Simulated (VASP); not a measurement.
# MnRu (P-6m2) in VASP: notebook, part 2 of 2

VASP 6.6.1. Earlier steps stand in the parts before.

**6. Single point, PBEsol (volume scaled by 0.7)**

INCAR reads:

```
ALGO = Normal
EDIFF = 1E-6
ENCUT = 600
GGA = PS
GGA_COMPAT = False
ISIF = 2
ISMEAR = -1
LASPH = True
LCHARG = False
LREAL = False
LWAVE = False
NBANDS = 22
NELM = 120
PREC = Accurate
SIGMA = 0.05
```

KPOINTS reads:

```
k-points
0
Gamma
  13 13 7
```

POSCAR reads:

```
MnRu
1.0
    2.3309425822      0.0000000000      0.0000000000
   -1.1654712911      2.0186554909      0.0000000000
    0.0000000000      0.0000000000      3.6097800676
Mn Ru
1 1
Direct
    0.6666666667      0.3333333333      0.5000000000
    0.3333333333      0.6666666667      0.0000000000
```

Potentials or basis: VASP PAW PBE potentials, release 64 (Mn_sv, Ru_sv).

Run with:

```sh
$ cat potpaw_PBE.64/Mn_sv/POTCAR potpaw_PBE.64/Ru_sv/POTCAR > POTCAR
$ mpirun -np 1 vasp_std > vasp.out
```

OUTCAR:

```text
EDIFF = 1E-6
   ENCUT = 600
   GGA = PS
   ISIF = 2
   ISMEAR = -1
   LASPH = True
   LREAL = False
   NELM = 120
   PREC = Accurate

 ion  position               nearest neighbor table
   1  0.667  0.333  0.500-   2 2.25   2 2.25   2 2.25   2 2.25   2 2.25   2 2.25
   2  0.333  0.667  0.000-   1 2.25   1 2.25   1 2.25   1 2.25   1 2.25   1 2.25

  LATTYP: Found a hexagonal cell.
 ALAT       =     2.3309425822
 C/A-ratio  =     1.5486353440

  Lattice vectors:

 A1 = (   2.3309425822,   0.0000000000,   0.0000000000)
 A2 = (  -1.1654712911,   2.0186554909,   0.0000000000)
 A3 = (   0.0000000000,   0.0000000000,   3.6097800676)

Analysis of symmetry for initial positions (statically):
=====================================================================
 Subroutine PRICEL returns:
 Original cell was already a primitive cell.

 Routine SETGRP: Setting up the symmetry group for a
 hexagonal supercell.

 Subroutine GETGRP returns: Found 12 space group operations
 (whereof 12 operations were pure point group operations)
 out of a pool of 24 trial point group operations.

The static configuration has the point symmetry D_3h.

Analysis of symmetry for dynamics (positions and initial velocities):
=====================================================================
 Subroutine PRICEL returns:
 Original cell was already a primitive cell.

 Routine SETGRP: Setting up the symmetry group for a
 hexagonal supercell.

 Subroutine GETGRP returns: Found 12 space group operations
 (whereof 12 operations were pure point group operations)
 out of a pool of 24 trial point group operations.

The dynamic configuration has the point symmetry D_3h.

 Subroutine INISYM returns: Found 12 space group operations
 (whereof 12 operations are pure point group operations),
 and found     1 'primitive' translations

----------------------------------------------------------------------------------------

                                     Primitive cell

  volume of cell :      16.9854

  direct lattice vectors                    reciprocal lattice vectors
     2.330942582  0.000000000  0.000000000     0.429010997  0.247689614  0.000000000
    -1.165471291  2.018655491  0.000000000     0.000000000  0.495379229  0.000000000
     0.000000000  0.000000000  3.609780068     0.000000000  0.000000000  0.277025187

  length of vectors
     2.330942582  2.330942582  3.609780068     0.495379229  0.495379229  0.277025187

  position of ions in fractional coordinates (direct lattice)
     0.666666667  0.333333333  0.500000000
     0.333333333  0.666666667  0.000000000

  ion indices of the primitive-cell ions
   primitive index   ion index
                 1           1
                 2           2

----------------------------------------------------------------------------------------

 KPOINTS: k-points

Automatic generation of k-mesh.
 Grid dimensions read from file:
 generate k-points for:   13   13    7

 Generating k-lattice:

  Cartesian coordinates                     Fractional coordinates (reciprocal lattice)
     0.033000846  0.019053047  0.000000000     0.076923077  0.000000000  0.000000000
     0.000000000  0.038106095  0.000000000     0.000000000  0.076923077  0.000000000
     0.000000000  0.000000000  0.039575027     0.000000000  0.000000000  0.142857143

  Length of vectors
     0.038106095  0.038106095  0.039575027

  Shift w.r.t. Gamma in fractional coordinates (k-lattice)
     0.000000000  0.000000000  0.000000000

 Subroutine IBZKPT returns following result:
 ===========================================

 Found     84 irreducible k-points:

 Following reciprocal coordinates:
            Coordinates               Weight
  0.000000  0.000000  0.000000      1.000000
  0.076923 -0.000000  0.000000      6.000000
  0.153846  0.000000  0.000000      6.000000
  0.230769  0.000000  0.000000      6.000000
  0.307692  0.000000  0.000000      6.000000
  0.384615  0.000000  0.000000      6.000000
[... 16 lines left out ...]
  0.076923 -0.000000  0.142857     12.000000
  0.153846  0.000000  0.142857     12.000000
 [... further k-points ...]
   k-points           NKPTS =     84   k-points in BZ     NKDIM =     84   number of bands    NBANDS=     22
   number of dos      NEDOS =    301   number of ions     NIONS =      2
   total plane-waves  NPLWV =  12000
   dimension x,y,z NGX =    20 NGY =   20 NGZ =   30
   dimension x,y,z NGXF=    40 NGYF=   40 NGZF=   60
   ions per type =               1   1
   NGX,Y,Z   is equivalent  to a cutoff of  14.26, 14.26, 13.82 a.u.
   NGXF,Y,Z  is equivalent  to a cutoff of  28.53, 28.53, 27.63 a.u.
 SYSTEM =  unknown system
   PREC   = accura    normal or accurate (medium, high low for compatibility)
   ISTART =      0    job   : 0-new  1-cont  2-samecut
   ICHARG =      2    charge: 1-file 2-atom 10-const
   ISPIN  =      1    spin polarized calculation?
   LNONCOLLINEAR =      F non collinear calculations
   LSORBIT =      F    spin-orbit coupling
   LASPH  =      T    aspherical Exc in radial PAW
   ENCUT  =  600.0 eV  44.10 Ry    6.64 a.u.   4.66  4.66  7.21*2*pi/ulx,y,z
   NELM   =    120;   NELMIN=  2; NELMDL= -5     # of ELM steps
   EDIFF  = 0.1E-05   stopping-criterion for ELM
   LREAL  =      F    real-space projection
   EDIFFG = 0.1E-04   stopping-criterion for IOM
   NSW    =      0    number of steps for IOM
   IBRION =     -1    ionic relax: 0-MD 1-quasi-New 2-CG
   NFREE  =      0    steps in history (QN), initial steepest desc. (CG)
   ISIF   =      2    stress and relaxation
   ISYM   =      2    0-nonsym 1-usesym 2-fastsym
   POTIM  = 0.5000    time-step for ionic-motion
   TEBEG  =    0.0;   TEEND  =   0.0 temperature during run
   PSTRESS=    0.0 pullay stress
   NELECT =      31.0000    total number of electrons
   NUPDOWN=      -1.0000    fix difference up-down
   EMIN   =  10.00;   EMAX   =-10.00  energy-range for DOS
   EFERMI =   0.00;   METHOD = LEGACY
   ISMEAR =    -1;   SIGMA  =   0.05  broadening in eV -4-tet -1-fermi 0-gaus
   EFERMI_NEDOS =   21; number of points for ismear=-14 and -15
   IALGO  =     38    algorithm
   IMIX   =      4    mixing-type and parameters
     AMIX     =   0.40;   BMIX     =  1.00
     AMIX_MAG =   1.60;   BMIX_MAG =  1.00
  volume/ion in A,a.u.               =       8.49        57.31
  Fermi-wavevector in a.u.,A,eV,Ry     =   2.000647  3.780675 54.458543  4.002590
  Thomas-Fermi vector in A             =   3.016054
   LORBIT       =      0    0 simple, 1 ext, 2 COOP (PROOUT), +10 PAW based schemes
   GGA     = PS    functional components
   LHFCALC =     F    Hartree Fock is set to
   AEXX    =    0.0000 exact exchange contribution
   IVDW    =     0    specifies the selected vdW correction
   LEPSILON=     F    determine dielectric tensor
   LRPA    =     F    only Hartree local field effects (RPA)
 non-spin polarized calculation
  energy-cutoff  :      600.00
  volume of cell :       16.99
 maximum number of plane-waves:       579
 NGX is ok and might be reduce to    20
   NGX =  9   NGY =  9   NGZ = 15

 number of electron      31.0000008 magnetization

 Free energy of the ion-electron system (eV)
  ---------------------------------------------------
  ext. energy  EPLUGINS =         0.00000000
  ---------------------------------------------------
  free energy    TOTEN  =       -16.23099198 eV

  energy without entropy =      -16.22116169  energy(sigma->0) =      -16.22607684

 E-fermi :  22.5197     XC(G=0): -16.7348

 val. band max:       22.4888766145   @ k =   0.1538   0.0000   0.2857
 cond. band min:      22.5221925619   @ k =   0.1538   0.0769   0.0000
 fundamental gap:      0.0333159474
 Fermi energy:        22.5197397124

 k-point     1 :       0.0000    0.0000    0.0000
  band No.  band energies     occupation
      1     -56.6266      2.00000
      2     -51.3466      2.00000
      3     -26.1324      2.00000
      4     -24.8819      2.00000
      5     -24.8819      2.00000
      6     -20.9727      2.00000
[... 14 lines left out ...]
     21      37.9692      0.00000
     22      38.6485      0.00000

 k-point     2 :       0.0769   -0.0000    0.0000
  band No.  band energies     occupation
      1     -56.6124      2.00000
      2     -51.3144      2.00000
      3     -26.1031      2.00000
      4     -24.9474      2.00000
      5     -24.8978      2.00000
      6     -20.9719      2.00000
[... 14 lines left out ...]
     21      38.0733      0.00000
     22      39.2175      0.00000
[... 523 lines left out ...]
     21      38.6049      0.00000
     22      39.2535      0.00000

 k-point    24 :       0.1538    0.0000    0.1429
  band No.  band energies     occupation
      1     -56.5697      2.00000
      2     -51.2310      2.00000
      3     -25.9649      2.00000
      4     -25.1305      2.00000
      5     -24.9390      2.00000
      6     -21.0486      2.00000
[... 14 lines left out ...]
     21      38.8921      0.00000
     22      40.7627      0.00000

 [... further k-points ...]
[... 5 lines left out ...]
  --------------------------------------------------------------------------------------
  -------------------------------------------------------------------------------------
  Total       24.8068354     24.8068354     25.3559966      0.0000000     -0.0000000      0.0000000
  in kB     2339.9545449   2339.9545448   2391.7552794      0.0000000     -0.0000000      0.0000000
  external PRESSURE =    2357.2214564 kB  Pullay stress =       0.0000000 kB

 VOLUME and BASIS-vectors are now :
 -----------------------------------------------------------------------------
  energy-cutoff  :      600.00
  volume of cell :       16.99
      direct lattice vectors                 reciprocal lattice vectors
     2.330942582  0.000000000  0.000000000     0.429010997  0.247689614  0.000000000
    -1.165471291  2.018655491  0.000000000     0.000000000  0.495379229  0.000000000
     0.000000000  0.000000000  3.609780068     0.000000000  0.000000000  0.277025187

 POSITION                                       TOTAL-FORCE (eV/Angst)
 -----------------------------------------------------------------------------------
      1.16547      0.67289      1.80489        -0.000000      0.000000      0.000000
     -0.00000      1.34577      0.00000         0.000000      0.000000      0.000000
 -----------------------------------------------------------------------------------
    total drift:                                0.000001     -0.000000      0.000000

  FREE ENERGIE OF THE ION-ELECTRON SYSTEM (eV)
  ---------------------------------------------------
  free  energy   TOTEN  =       -16.2309919833 eV

  energy  without entropy=      -16.2211616932  energy(sigma->0) =      -16.22607684
```

OSZICAR:

```text
N       E                     dE             d eps       ncg     rms          rms(c)
DAV:   1     0.570466824142E+03    0.57047E+03   -0.20073E+04  3758   0.356E+03
DAV:   2     0.149801230948E+02   -0.55549E+03   -0.53491E+03  3792   0.766E+02
DAV:   3    -0.146451033380E+02   -0.29625E+02   -0.28224E+02  4860   0.200E+02
DAV:   4    -0.176877506732E+02   -0.30426E+01   -0.30059E+01  6480   0.410E+01
DAV:   5    -0.177267617089E+02   -0.39011E-01   -0.39002E-01  4460   0.524E+00    0.474E+01
DAV:   6    -0.180218034274E+02   -0.29504E+00   -0.10389E+01  4828   0.768E+01    0.264E+01
DAV:   7    -0.181760423781E+02   -0.15424E+00   -0.18503E+01  5334   0.824E+01    0.157E+01
DAV:   8    -0.162333126593E+02    0.19427E+01   -0.31819E+00  5136   0.488E+01    0.342E+00
DAV:   9    -0.162384164383E+02   -0.51038E-02   -0.20991E-01  6072   0.676E+00    0.209E+00
DAV:  10    -0.162308595546E+02    0.75569E-02   -0.37221E-02  6018   0.358E+00    0.409E-01
DAV:  11    -0.162312702113E+02   -0.41066E-03   -0.14460E-03  6006   0.546E-01    0.171E-01
DAV:  12    -0.162309954489E+02    0.27476E-03   -0.58792E-04  5722   0.454E-01    0.365E-02
DAV:  13    -0.162309934192E+02    0.20298E-05   -0.20616E-05  4830   0.534E-02    0.146E-02
DAV:  14    -0.162309918137E+02    0.16055E-05   -0.22789E-06  3660   0.263E-02    0.627E-03
DAV:  15    -0.162309919833E+02   -0.16958E-06   -0.34856E-07  2738   0.740E-03
   1 F= -.16230992E+02 E0= -.16226077E+02  d E =-.983029E-02
```

Run time: 26 s. Hardware: 1 thread of Intel Xeon 6975P-C (Granite Rapids), shared host; peak memory 0.16 GiB.

Results:

```yaml
Free_energy: -16.2310 eV
Pressure: 235.7 GPa
```

Stress tensor (GPa, compression positive):
```
234.00   0.00   0.00
  0.00 234.00   0.00
  0.00   0.00 239.18
```

Caveat: the PAW data sets were made with another functional, which shifts forces and pressure a little. Spin polarisation is off, so any magnetic state and its effect on volume and gap are missing.
